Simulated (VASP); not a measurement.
# A single sheet of Bi2Se3: what the settings do to the level below the vacuum, part 2 of 2

Aim: find which settings matter for a slab model of a single sheet of Bi2Se3, and what they cost.

VASP 6.6.1, plane waves and PAW; the level of theory is named at each step.

So far, highest filled level below the vacuum (eV): step 2 (the base run, PBE) 5.96; step 12 (a lower cutoff, ENCUT 280, PBE) 5.95; step 13 (another smearing width, SIGMA 0.02, PBE) 5.96; step 14 (another smearing width, SIGMA 0.4, PBE) 5.95; step 15 (another level, functional LDA, disp none) 6.17.

## (18) Another level, functional optB88-vdW, disp nonlocal

This step: optB88-vdW; plane waves and PAW (Se, Bi) (VASP 6.6.1).

Contents of INCAR:

```
SYSTEM = Bi2Se3
PREC = Normal
ENCUT = 350
EDIFF = 1E-06
NELM = 120
ISMEAR = 0
SIGMA = 0.05
LREAL = .FALSE.
ALGO = Normal
GGA = BO
AGGAC = 0
LUSE_VDW = .TRUE.
PARAM1 = 0.1833333333
PARAM2 = 0.22
LASPH = .TRUE.
NBANDS = 20
LORBIT = 11
LWAVE = .FALSE.
LCHARG = .FALSE.
KPAR = 4
IDIPOL = 3
LDIPOL = .TRUE.
DIPOL = 0.5 0.5 0.5
LVHAR = .TRUE.
LVACPOTAV = .TRUE.
```

Contents of POSCAR:

```
Bi2Se3
1.0
    4.1430000000      0.0000000000      0.0000000000
   -2.0715000000      3.5879432480      0.0000000000
    0.0000000000      0.0000000000     21.9661842666
Se Bi
3 2
Direct
    0.3333333330      0.6666666670      0.6585660980
    0.6666666670      0.3333333330      0.5000000000
    0.0000000000      0.0000000000      0.3414339020
    0.0000000000      0.0000000000      0.5879522560
    0.3333333330      0.6666666670      0.4120477440
```

Contents of KPOINTS:

```
Automatic mesh
0
Gamma
9 9 1
0 0 0
```

Potentials, in the order of the species: Se and Bi (PBE family, release 64).

Launch:

```bash
$ mpirun -np 4 vasp_std
```

Elapsed: 75 s, on 4 MPI ranks of Intel Xeon 6975P-C (Granite Rapids), shared host; peak memory 1.9 GiB.

Against the base run its depth below the vacuum changes by +0.24 eV.

## (19) Another level, functional r2SCAN, disp none

This step: r2SCAN; plane waves and PAW (Se, Bi) (VASP 6.6.1).

Edit INCAR of step 18 so:

```diff
@@ -9,7 +9,3 @@
 ALGO = Normal
-GGA = BO
-AGGAC = 0
-LUSE_VDW = .TRUE.
-PARAM1 = 0.1833333333
-PARAM2 = 0.22
+METAGGA = R2SCAN
 LASPH = .TRUE.
```

POSCAR is that of step 18.

KPOINTS is that of step 18.

Launch:

```bash
$ mpirun -np 4 vasp_std
```

It took 24 s on 4 MPI ranks; peak memory 0.91 GiB; 87 s of CPU time.

Against the base run its depth below the vacuum changes by +0.27 eV.

## (20) Comparing the runs

Times are for 4 MPI ranks of Intel Xeon 6975P-C (Granite Rapids), shared host. The series side by side:

| no. | functional | highest filled level below the vacuum (eV) | time | memory (GiB) |
| --- | --- | --- | --- | --- |
| 1 | LDA | 6.168 | 5.8 s | 0.73 |
| 2 | PBEsol | 5.986 | 8 s | 0.87 |
| 3 | RPBE | 5.878 | 8 s | 0.87 |
| 4 | optB88-vdW | 6.195 | 75 s | 1.9 |
| 5 | r2SCAN | 6.222 | 24 s | 0.91 |

## (21) With spin orbit coupling

This step: PBE, spin-orbit coupling; plane waves and PAW (Se, Bi) (VASP 6.6.1).

For heavy elements spin-orbit coupling shifts the highest filled levels.

Edit INCAR of step 19 so:

```diff
@@ -9,5 +9,9 @@
 ALGO = Normal
-METAGGA = R2SCAN
+GGA = PE
+LNONCOLLINEAR = .TRUE.
+MAGMOM = 0 0 0 0 0 0 0 0 0 0 0 0 0 0 0
+NBANDS = 40
+GGA_COMPAT = .FALSE.
 LASPH = .TRUE.
-NBANDS = 20
+LSORBIT = .TRUE.
 LORBIT = 11
```

POSCAR is that of step 19.

KPOINTS is that of step 19.

Launch:

```bash
$ mpirun -np 4 vasp_ncl
```

Elapsed: 35 s, on 4 MPI ranks; peak memory 2.1 GiB.

VASP adds spin-orbit coupling inside the spheres on scalar-relativistic partial waves, which describe the 6p1/2 states imperfectly, so such gaps can be off by a tenth of an eV or more.

Numbers from this step:

* electronic cycles: 21
* free energy (TOTEN): -21.06 eV
* Fermi energy: -1.426 eV
* vacuum levels: 4.219, 4.219 eV
* ionisation potentials of the upper and lower face: 5.898, 5.898 eV
* electron affinities of the upper and lower face: 5.412, 5.412 eV
* highest filled level below the vacuum: 5.898 eV
* gap on the k-mesh: 0.4853 eV
* least direct gap on the k-mesh: 0.8765 eV

The spin moment in the PAW sphere vanishes on all atoms.

Against the base run its depth below the vacuum changes by -0.06 eV.

## (22) The ladder

Times are for 4 MPI ranks of Intel Xeon 6975P-C (Granite Rapids), shared host. The series side by side:

| no. | run | electronic cycles | bands | free energy (TOTEN) (eV) | eigenvalues first band | highest filled level below the vacuum (eV) | time | memory (GiB) |
| --- | --- | --- | --- | --- | --- | --- | --- | --- |
| 1 | base run | 20 | 20 | -20.20 | 3 | 5.955 | 8 s | 0.87 |
| 2 | series over the cutoff | 20 | 20 | -20.19 | 3 | 5.949 | 4.8 s | 0.6 |
| 3 | series over the cutoff | 20 | 20 | -20.20 | 3 | 5.953 | 6.2 s | 0.72 |
| 4 | series over the smearing | 20 | 20 | -20.20 | 3 | 5.955 | 8 s | 0.86 |
| 5 | series over the smearing | 20 | 20 | -20.20 | 3 | 5.954 | 8 s | 0.87 |
| 6 | with spin orbit coupling | 21 | 40 | -21.06 | 17 | 5.898 | 35 s | 2.1 |

## (23) All runs together

This step: slab, study of settings, base PBE; plane waves and PAW (VASP 6.6.1).

No new run; the numbers come from the runs before.

This step gave:

```yaml
highest_filled_level_below_the_vacuum: 5.955 eV
```

Energies of other functionals are not comparable and are left out. All runs:

| change from the base run | level below the vacuum (eV) | shift (eV) | energy change (meV/atom) | core seconds |
| --- | --- | --- | --- | --- |
| base | 5.955 | 0 | 0 | 32 |
| mesh 3 x 3 | 6.204 | 0.249 | 3 | 12.8 |
| mesh 6 x 6 | 6.013 | 0.058 | 0.5 | 27.2 |
| mesh 12 x 12 | 5.949 | -0.007 | -0.5 | 40.8 |
| vacuum 5 A | - | - | -1.5 | 16.8 |
| vacuum 8 A | 5.931 | -0.025 | 0.2 | 19.2 |
| vacuum 24 A | 5.955 | 0 | -0.1 | 40 |
| cutoff 210 eV | 5.949 | -0.006 | 1.6 | 19.2 |
| cutoff 280 eV | 5.953 | -0.002 | 0.1 | 24.8 |
| smearing 0.02 eV | 5.955 | 0 | 0 | 32 |
| smearing 0.4 eV | 5.955 | -0.001 | 0.5 | 32 |
| LDA | 6.168 | 0.213 | - | 23.2 |
| PBEsol | 5.986 | 0.031 | - | 32 |
| RPBE | 5.878 | -0.077 | - | 32 |
| optB88-vdW | 6.195 | 0.24 | - | 300 |
| r2SCAN | 6.222 | 0.267 | - | 96 |
| spin-orbit coupling | 5.898 | -0.058 | - | 140 |

## (24) What came out

```
highest filled level below the vacuum : 5.96 eV
```

The base run puts the highest filled level 5.96 eV below the vacuum at the upper face. Among the meshes tried the largest shift is 0.25 eV (mesh 3 x 3, at 0.4 times the cost). Among the vacuum widths the largest shift is -0.03 eV (vacuum 8 A, at 0.6 times the cost). The lower cutoffs shift it by about 0.01 eV or less. The smearing widths shift it by about 0.01 eV or less. With vacuum 5 A the program printed no vacuum level, so no level is given there, and the line on vacuum widths holds for the others alone. The functionals span 0.34 eV, from RPBE to r2SCAN. The program warns that it found no field-free region at its default tolerance, also in runs whose level could not be checked against a flat part of the potential; that adds doubt to those levels. The thickness of the slab was not varied, and the small cell can't reconstruct. Costs come from a shared host, and the base run also writes a finer density of states, so small ratios mean little. All runs hold the atoms as cut and share one family of PAW data sets, so relaxation and each functional's own lattice are left out.

[Lines on the potential files, build, host, timing and source positions are cut from VASP's logs without a mark.]

[Logs are printed without paths, hosts, clocks, repeated set-up lines and the standing remarks that a program may print on its own settings, such as how far it seeks lower states.]

[Hosts, paths, dates, database ids (printed as entryN), source tags and the programs' standing remarks are cut or masked in the printed files.]

[In band tables of VASP the shares of atoms and orbitals are scaled to a sum of 1 inside the atoms' spheres.]

[Runs that stopped without an error message from VASP are left out.]
